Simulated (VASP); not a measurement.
# YSn3 (Fm-3m) in VASP: notebook, part 2 of 2

VASP 6.6.1. The steps go on from the part before.

## (3) Single point, r2SCAN

This run uses another cell than the first one, of 24.08 Å³/atom.

POSCAR reads:

```
YSn3
1.0
    0.0000000000      3.6384773078      3.6384773078
    3.6384773078      0.0000000000      3.6384773078
    3.6384773078      3.6384773078      0.0000000000
Y Sn
1 3
Direct
    0.0000000000      0.0000000000      0.0000000000
    0.5000000000      0.5000000000      0.5000000000
    0.2500000000      0.2500000000      0.2500000000
    0.7500000000      0.7500000000      0.7500000000
```

INCAR.step1 reads:

```
SYSTEM = YSn3
PREC     = Accurate       ! precision mode
ENCUT    = 520            ! plane-wave cutoff, eV
ISMEAR   = -1             ! smearing method
SIGMA    = 0.1            ! smearing width, eV
LREAL    = .FALSE.        ! projectors in reciprocal space
LASPH    = .TRUE.         ! aspherical terms in the spheres
NELM     = 60             ! most SCF steps
NBANDS   = 34             ! bands
GGA      = PE             ! functional
ALGO     = Normal         ! electronic algorithm
EDIFF    = 1E-4           ! SCF threshold, eV
LWAVE    = .TRUE.         ! write WAVECAR
LCHARG   = .FALSE.        ! write CHGCAR
```

INCAR.step2 reads:

```
SYSTEM = YSn3
PREC     = Accurate       ! precision mode
ENCUT    = 520            ! plane-wave cutoff, eV
EDIFF    = 1E-6           ! SCF threshold, eV
ISMEAR   = -1             ! smearing method
SIGMA    = 0.1            ! smearing width, eV
LREAL    = .FALSE.        ! projectors in reciprocal space
LASPH    = .TRUE.         ! aspherical terms in the spheres
NELM     = 60             ! most SCF steps
ALGO     = Normal         ! electronic algorithm
ISIF     = 2              ! what is computed and relaxed
LWAVE    = .FALSE.        ! write WAVECAR
LCHARG   = .FALSE.        ! write CHGCAR
METAGGA  = R2SCAN         ! meta-GGA
LMIXTAU  = .TRUE.       
NBANDS   = 34             ! bands
ISTART   = 1
```

KPOINTS reads:

```
regular mesh
0
G
  5 5 5
  0 0 0
```

Potentials or basis: VASP PAW PBE potentials, release 64 (Y_sv, Sn_d).

On the command line:

```
$ cat potpaw_PBE.64/Y_sv/POTCAR potpaw_PBE.64/Sn_d/POTCAR > POTCAR
$ cp INCAR.step1 INCAR
$ mpirun -np 1 vasp_std > vasp.out
$ cp INCAR.step2 INCAR
$ mpirun -np 1 vasp_std > vasp.out
```

OUTCAR:

```text
SYSTEM = YSn3
   PREC = Accurate
   ENCUT = 520
   EDIFF = 1E-6
   ISMEAR = -1
   LREAL = .FALSE.
   LASPH = .TRUE.
   NELM = 60
   ISIF = 2
   METAGGA = R2SCAN
   ISTART = 1

 ion  position               nearest neighbor table
   1  0.000  0.000  0.000-   4 3.15   4 3.15   4 3.15   3 3.15   4 3.15   3 3.15   3 3.15   3 3.15
                             2 3.64   2 3.64   2 3.64   2 3.64   2 3.64   2 3.64
   2  0.500  0.500  0.500-   3 3.15   3 3.15   3 3.15   3 3.15   4 3.15   4 3.15   4 3.15   4 3.15
                             1 3.64   1 3.64   1 3.64   1 3.64   1 3.64   1 3.64
   3  0.250  0.250  0.250-   1 3.15   1 3.15   1 3.15   1 3.15   2 3.15   2 3.15   2 3.15   2 3.15
                             4 3.64   4 3.64   4 3.64   4 3.64   4 3.64   4 3.64
   4  0.750  0.750  0.750-   2 3.15   2 3.15   2 3.15   1 3.15   2 3.15   1 3.15   1 3.15   1 3.15
                             3 3.64   3 3.64   3 3.64   3 3.64   3 3.64   3 3.64

  LATTYP: Found a face centered cubic cell.
 ALAT       =     7.2769546156

  Lattice vectors:

 A1 = (   0.0000000000,   3.6384773078,   3.6384773078)
 A2 = (   3.6384773078,   0.0000000000,   3.6384773078)
 A3 = (   3.6384773078,   3.6384773078,   0.0000000000)

Analysis of symmetry for initial positions (statically):
=====================================================================
 Subroutine PRICEL returns:
 Original cell was already a primitive cell.

 Routine SETGRP: Setting up the symmetry group for a
 face centered cubic supercell.

 Subroutine GETGRP returns: Found 48 space group operations
 (whereof 48 operations were pure point group operations)
 out of a pool of 48 trial point group operations.

The static configuration has the point symmetry O_h .

Analysis of symmetry for dynamics (positions and initial velocities):
=====================================================================
 Subroutine PRICEL returns:
 Original cell was already a primitive cell.
[... 114 lines left out ...]
   IALGO  =     38    algorithm
   IMIX   =      4    mixing-type and parameters
     AMIX     =   0.40;   BMIX     =  1.00
     AMIX_MAG =   1.60;   BMIX_MAG =  1.00
  volume/ion in A,a.u.               =      24.08       162.53
  Fermi-wavevector in a.u.,A,eV,Ry     =   1.341438  2.534949 24.483067  1.799455
  Thomas-Fermi vector in A             =   2.469671
   LORBIT       =      0    0 simple, 1 ext, 2 COOP (PROOUT), +10 PAW based schemes
   METAGGA = R2SCAN    functional components
   LHFCALC =     F    Hartree Fock is set to
   AEXX    =    0.0000 exact exchange contribution
   IVDW    =     0    specifies the selected vdW correction
   LEPSILON=     F    determine dielectric tensor
   LRPA    =     F    only Hartree local field effects (RPA)
 non-spin polarized calculation
  energy-cutoff  :      520.00
  volume of cell :       96.34
 maximum number of plane-waves:      2637
 NGX is ok and might be reduce to    40
   NGX = 19   NGY = 19   NGZ = 19

 number of electron      52.9999978 magnetization

 Free energy of the ion-electron system (eV)
  ---------------------------------------------------
  ext. energy  EPLUGINS =         0.00000000
  ---------------------------------------------------
  free energy    TOTEN  =       -94.62282103 eV

  energy without entropy =      -94.51830077  energy(sigma->0) =      -94.57056090

 E-fermi :   8.6740     XC(G=0): -11.8176

 val. band max:        8.6300396521   @ k =  -0.4000   0.4000   0.0000
 cond. band min:       8.6966069751   @ k =   0.4000   0.2000   0.0000
 fundamental gap:      0.0665673229
 Fermi energy:         8.6740281772

 k-point     1 :       0.0000    0.0000    0.0000
  band No.  band energies     occupation
      1     -35.9744      2.00000
      2     -15.4154      2.00000
      3     -15.4154      2.00000
      4     -15.4154      2.00000
      5     -13.7044      2.00000
      6     -13.7044      2.00000
[... 359 lines left out ...]
     33      13.1317      0.00000
     34      13.5339      0.00000

------------------------ aborting loop because EDIFF is reached ----------------------------------------

  FORCE on cell =-STRESS in cart. coord.  units (eV):
  Direction    XX          YY          ZZ          XY          YZ          ZX
  --------------------------------------------------------------------------------------
  -------------------------------------------------------------------------------------
  Total        6.0406688      6.0406688      6.0406688      0.0000000     -0.0000000     -0.0000000
  in kB      100.4631064    100.4631064    100.4631064      0.0000000     -0.0000000     -0.0000000
  external PRESSURE =     100.4631064 kB  Pullay stress =       0.0000000 kB

 VOLUME and BASIS-vectors are now :
 -----------------------------------------------------------------------------
  energy-cutoff  :      520.00
  volume of cell :       96.34
      direct lattice vectors                 reciprocal lattice vectors
     0.000000000  3.638477308  3.638477308    -0.137420123  0.137420123  0.137420123
     3.638477308  0.000000000  3.638477308     0.137420123 -0.137420123  0.137420123
     3.638477308  3.638477308  0.000000000     0.137420123  0.137420123 -0.137420123

 POSITION                                       TOTAL-FORCE (eV/Angst)
 -----------------------------------------------------------------------------------
      0.00000      0.00000      0.00000        -0.000000      0.000000      0.000000
      3.63848      3.63848      3.63848        -0.000000      0.000000      0.000000
      1.81924      1.81924      1.81924         0.000000     -0.000000      0.000000
      5.45772      5.45772      5.45772        -0.000000     -0.000000     -0.000000
 -----------------------------------------------------------------------------------
    total drift:                               -0.000000     -0.000000      0.000000

  FREE ENERGIE OF THE ION-ELECTRON SYSTEM (eV)
  ---------------------------------------------------
  free  energy   TOTEN  =       -94.6228210338 eV

  energy  without entropy=      -94.5183007728  energy(sigma->0) =      -94.57056090
```

OUTCAR.step1:

```text
SYSTEM = YSn3
   PREC = Accurate
   ENCUT = 520
   ISMEAR = -1
   LREAL = .FALSE.
   LASPH = .TRUE.
   NELM = 60
[... 584 lines left out ...]
      3.63848      3.63848      3.63848        -0.000000      0.000000      0.000000
      1.81924      1.81924      1.81924         0.000000      0.000000      0.000000
      5.45772      5.45772      5.45772        -0.000000     -0.000000     -0.000000
 -----------------------------------------------------------------------------------
    total drift:                               -0.000000     -0.000000      0.000000

  FREE ENERGIE OF THE ION-ELECTRON SYSTEM (eV)
  ---------------------------------------------------
  free  energy   TOTEN  =       -18.3204058654 eV

  energy  without entropy=      -18.2154802841  energy(sigma->0) =      -18.26794307
```

It took 82 s on 1 thread of Intel Xeon 6975P-C (Granite Rapids), shared host; peak memory 0.28 GiB.

Results:

* Free energy: -94.6228 eV
* Pressure: 10.0 GPa
* Band gap on the k mesh: zero (an odd number of electrons rules out a gap without spin polarisation)

Levels at points of the mesh, in eV from the Fermi level:
```csv
k point,band 24,band 25,band 26,band 27,band 28,band 29,band 30,band 31
"(0.00, 0.00, 0.00)",-3.26,-3.18,-1.49,-1.49,-1.49,0.68,0.68,2.39
```

Caveat: the cell stands under pressure; the PAW data sets were made with another functional, which shifts forces and pressure a little; spin-orbit coupling is left out, which moves the levels of the heavy elements.

## (4) Single point, r2SCAN

This run uses another cell than the first one, of 25.55 Å³/atom.

POSCAR reads:

```
YSn3
1.0
    0.0000000000      3.7107121821      3.7107121821
    3.7107121821      0.0000000000      3.7107121821
    3.7107121821      3.7107121821      0.0000000000
Y Sn
1 3
Direct
    0.0000000000      0.0000000000      0.0000000000
    0.5000000000      0.5000000000      0.5000000000
    0.2500000000      0.2500000000      0.2500000000
    0.7500000000      0.7500000000      0.7500000000
```

INCAR.step1 reads:

```
PREC = Accurate
ENCUT = 520
ISMEAR = -1
SIGMA = 0.1
LREAL = F
LASPH = T
NELM = 60
NBANDS = 34
GGA = PE
ALGO = Normal
EDIFF = 1E-4
LWAVE = T
LCHARG = F
```

INCAR.step2 reads:

```
PREC = Accurate
ENCUT = 520
EDIFF = 1E-6
ISMEAR = -1
SIGMA = 0.1
LREAL = F
LASPH = T
NELM = 60
ALGO = Normal
ISIF = 2
LWAVE = F
LCHARG = F
METAGGA = R2SCAN
LMIXTAU = T
NBANDS = 34
ISTART = 1
```

KPOINTS reads:

```
regular mesh
0
Gamma
  5 5 5
```

Potentials or basis: VASP PAW PBE potentials, release 64 (Y_sv, Sn_d).

On the command line:

```
$ cat potpaw_PBE.64/Y_sv/POTCAR potpaw_PBE.64/Sn_d/POTCAR > POTCAR
$ cp INCAR.step1 INCAR
$ mpirun -np 1 vasp_std > vasp.out
$ cp INCAR.step2 INCAR
$ mpirun -np 1 vasp_std > vasp.out
```

OUTCAR:

```text
PREC = Accurate
   ENCUT = 520
   EDIFF = 1E-6
   ISMEAR = -1
   LREAL = F
   LASPH = T
   NELM = 60
   ISIF = 2
   METAGGA = R2SCAN
   ISTART = 1

 ion  position               nearest neighbor table
   1  0.000  0.000  0.000-   4 3.21   4 3.21   4 3.21   3 3.21   4 3.21   3 3.21   3 3.21   3 3.21
                             2 3.71   2 3.71   2 3.71   2 3.71   2 3.71   2 3.71
   2  0.500  0.500  0.500-   3 3.21   3 3.21   3 3.21   3 3.21   4 3.21   4 3.21   4 3.21   4 3.21
                             1 3.71   1 3.71   1 3.71   1 3.71   1 3.71   1 3.71
   3  0.250  0.250  0.250-   1 3.21   1 3.21   1 3.21   1 3.21   2 3.21   2 3.21   2 3.21   2 3.21
                             4 3.71   4 3.71   4 3.71   4 3.71   4 3.71   4 3.71
[... 556 lines left out ...]
  -------------------------------------------------------------------------------------
  Total        3.1850278      3.1850278      3.1850278      0.0000000     -0.0000000     -0.0000000
  in kB       49.9369496     49.9369496     49.9369496      0.0000000     -0.0000000     -0.0000000
  external PRESSURE =      49.9369496 kB  Pullay stress =       0.0000000 kB

 VOLUME and BASIS-vectors are now :
 -----------------------------------------------------------------------------
  energy-cutoff  :      520.00
  volume of cell :      102.19
      direct lattice vectors                 reciprocal lattice vectors
     0.000000000  3.710712182  3.710712182    -0.134745023  0.134745023  0.134745023
     3.710712182  0.000000000  3.710712182     0.134745023 -0.134745023  0.134745023
     3.710712182  3.710712182  0.000000000     0.134745023  0.134745023 -0.134745023

 POSITION                                       TOTAL-FORCE (eV/Angst)
 -----------------------------------------------------------------------------------
      0.00000      0.00000      0.00000         0.000000     -0.000000      0.000000
      3.71071      3.71071      3.71071         0.000000     -0.000000      0.000000
      1.85536      1.85536      1.85536        -0.000000      0.000000      0.000000
      5.56607      5.56607      5.56607        -0.000000     -0.000000     -0.000000
 -----------------------------------------------------------------------------------
    total drift:                               -0.000000     -0.000000      0.000000

  FREE ENERGIE OF THE ION-ELECTRON SYSTEM (eV)
  ---------------------------------------------------
  free  energy   TOTEN  =       -94.8959471779 eV

  energy  without entropy=      -94.7876398426  energy(sigma->0) =      -94.84179351
```

OUTCAR.step1:

```text
PREC = Accurate
   ENCUT = 520
   ISMEAR = -1
   LREAL = F
   LASPH = T
[... 583 lines left out ...]
      0.00000      0.00000      0.00000         0.000000      0.000000      0.000000
      3.71071      3.71071      3.71071         0.000000      0.000000      0.000000
      1.85536      1.85536      1.85536        -0.000000     -0.000000     -0.000000
      5.56607      5.56607      5.56607        -0.000000     -0.000000     -0.000000
 -----------------------------------------------------------------------------------
    total drift:                               -0.000000     -0.000000      0.000000

  FREE ENERGIE OF THE ION-ELECTRON SYSTEM (eV)
  ---------------------------------------------------
  free  energy   TOTEN  =       -18.6197759565 eV

  energy  without entropy=      -18.5113729892  energy(sigma->0) =      -18.56557447
```

Run time: 74 s. Hardware: 1 thread of Intel Xeon 6975P-C (Granite Rapids), shared host; peak memory 0.28 GiB.

What came out:

```yaml
Free_energy: -94.8959 eV
Pressure: 5.0 GPa
Band_gap_on_the_k_mesh: zero (an odd number of electrons rules out a gap without spin polarisation)
```

Levels at points of the mesh, in eV from the Fermi level:
| k point | band 25 | band 26 | band 27 | band 28 | band 29 | band 30 |
| --- | --- | --- | --- | --- | --- | --- |
| (0.00, 0.00, 0.00) | -3.04 | -1.38 | -1.38 | -1.38 | 0.74 | 0.74 |

Caveat: the cell stands under pressure; the PAW data sets were made with another functional, which shifts forces and pressure a little; spin-orbit coupling is left out, which moves the levels of the heavy elements.

## (5) Single point, r2SCAN

This run uses another cell than the first one, of 27.57 Å³/atom.

POSCAR reads:

```
YSn3
1.0
    0.0000000000      3.8063912503      3.8063912503
    3.8063912503      0.0000000000      3.8063912503
    3.8063912503      3.8063912503      0.0000000000
Y Sn
1 3
Direct
    0.0000000000      0.0000000000      0.0000000000
    0.5000000000      0.5000000000      0.5000000000
    0.2500000000      0.2500000000      0.2500000000
    0.7500000000      0.7500000000      0.7500000000
```

INCAR.step1 reads:

```
PREC = Accurate
ENCUT = 520
ISMEAR = -1
SIGMA = 0.1
LREAL = False
LASPH = True
NELM = 60
NBANDS = 34
GGA = PE
ALGO = Normal
EDIFF = 1E-4
LWAVE = True
LCHARG = False
```

INCAR.step2 reads:

```
PREC = Accurate
ENCUT = 520
EDIFF = 1E-6
ISMEAR = -1
SIGMA = 0.1
LREAL = False
LASPH = True
NELM = 60
ALGO = Normal
ISIF = 2
LWAVE = False
LCHARG = False
METAGGA = R2SCAN
LMIXTAU = True
NBANDS = 34
ISTART = 1
```

KPOINTS is that of step 4.

On the command line:

```
$ cat potpaw_PBE.64/Y_sv/POTCAR potpaw_PBE.64/Sn_d/POTCAR > POTCAR
$ cp INCAR.step1 INCAR
$ mpirun -np 1 vasp_std > vasp.out
$ cp INCAR.step2 INCAR
$ mpirun -np 1 vasp_std > vasp.out
```

Wall time 81 s (1 thread of Intel Xeon 6975P-C (Granite Rapids), shared host); peak memory 0.28 GiB.

The run converged. Its results:

```yaml
Free_energy: -95.0175 eV
Pressure: 0.0 GPa
Band_gap_on_the_k_mesh: zero (an odd number of electrons rules out a gap without spin polarisation)
```

Levels at points of the mesh, in eV from the Fermi level:
| k point | band 25 | band 26 | band 27 | band 28 | band 29 | band 30 |
| --- | --- | --- | --- | --- | --- | --- |
| (0.00, 0.00, 0.00) | -2.77 | -1.23 | -1.23 | -1.23 | 0.82 | 0.82 |

Caveat: the PAW data sets were made with another functional, which shifts forces and pressure a little; spin-orbit coupling is left out, which moves the levels of the heavy elements.

## (6) The runs side by side

| cell | gap on the mesh (eV) | pressure (GPa) |
| --- | --- | --- |
| a = 4.997 Å, angles 60.0°, 4 atoms | none | 20.0 |
| a = 5.146 Å, angles 60.0°, 4 atoms | none | 10.0 |
| a = 5.248 Å, angles 60.0°, 4 atoms | none | 5.0 |
| a = 5.383 Å, angles 60.0°, 4 atoms | none | 0.0 |

Alike in all rows: task single point; level r2SCAN; potentials or basis VASP PAW PBE potentials, release 64 (Y_sv, Sn_d); no spin polarisation; k mesh 5 × 5 × 5; cutoff (eV) 520; smearing fermi-dirac 0.1 eV.

Caveats: the PAW data sets were made with another functional, which shifts forces and pressure a little; spin-orbit coupling is left out, which moves the levels of the heavy elements; the cell stands under pressure (at least some runs).

Total energies depend on the potentials used, so only differences within one code and one set of settings carry meaning.

The gap in the log of VASP goes by the Fermi energy; the results here count the filled bands.